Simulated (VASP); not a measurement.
MgTl: equation of state with PBE

MgTl:

```
Tl Mg
1.0
     3.62800    0.00000    0.00000
     0.00000    3.62800    0.00000
     0.00000    0.00000    3.62800
Tl Mg
1 1
Direct
  0.50000 0.50000 0.50000
  0.00000 0.00000 0.00000
```

```json
{
 "Program": "VASP 6.6.1",
 "Task": "equation of state",
 "Functional": "PBE",
 "Potentials or basis": "VASP PAW PBE potentials, release 64 (Tl_d, Mg)",
 "Cutoff": "520 eV",
 "k mesh": "7 × 7 × 7",
 "Occupations": "fermi-dirac, width 0.05 eV",
 "Spin": "no spin polarisation"
}
```

The equilibrium volume is 24.61 Å³/atom and the bulk modulus is 36 GPa. The pressure derivative of the bulk modulus is 5.6 (rough: it moves with the points fitted).

Energy against volume, from the lowest point:
```tsv
volume (Å³/atom)	energy (meV/atom)
22.444	26.10
22.922	15.05
23.399	7.27
23.877	2.38
24.354	0.06
24.832	0.00
25.309	1.86
```

All runs of the series together: 88 s on 1 thread of Intel(R) Xeon(R) Platinum 8488C (Sapphire Rapids), on a shared host.

The run has no spin-orbit coupling, so splittings on Tl are missing. Zero-point motion and thermal expansion aren't in these numbers.
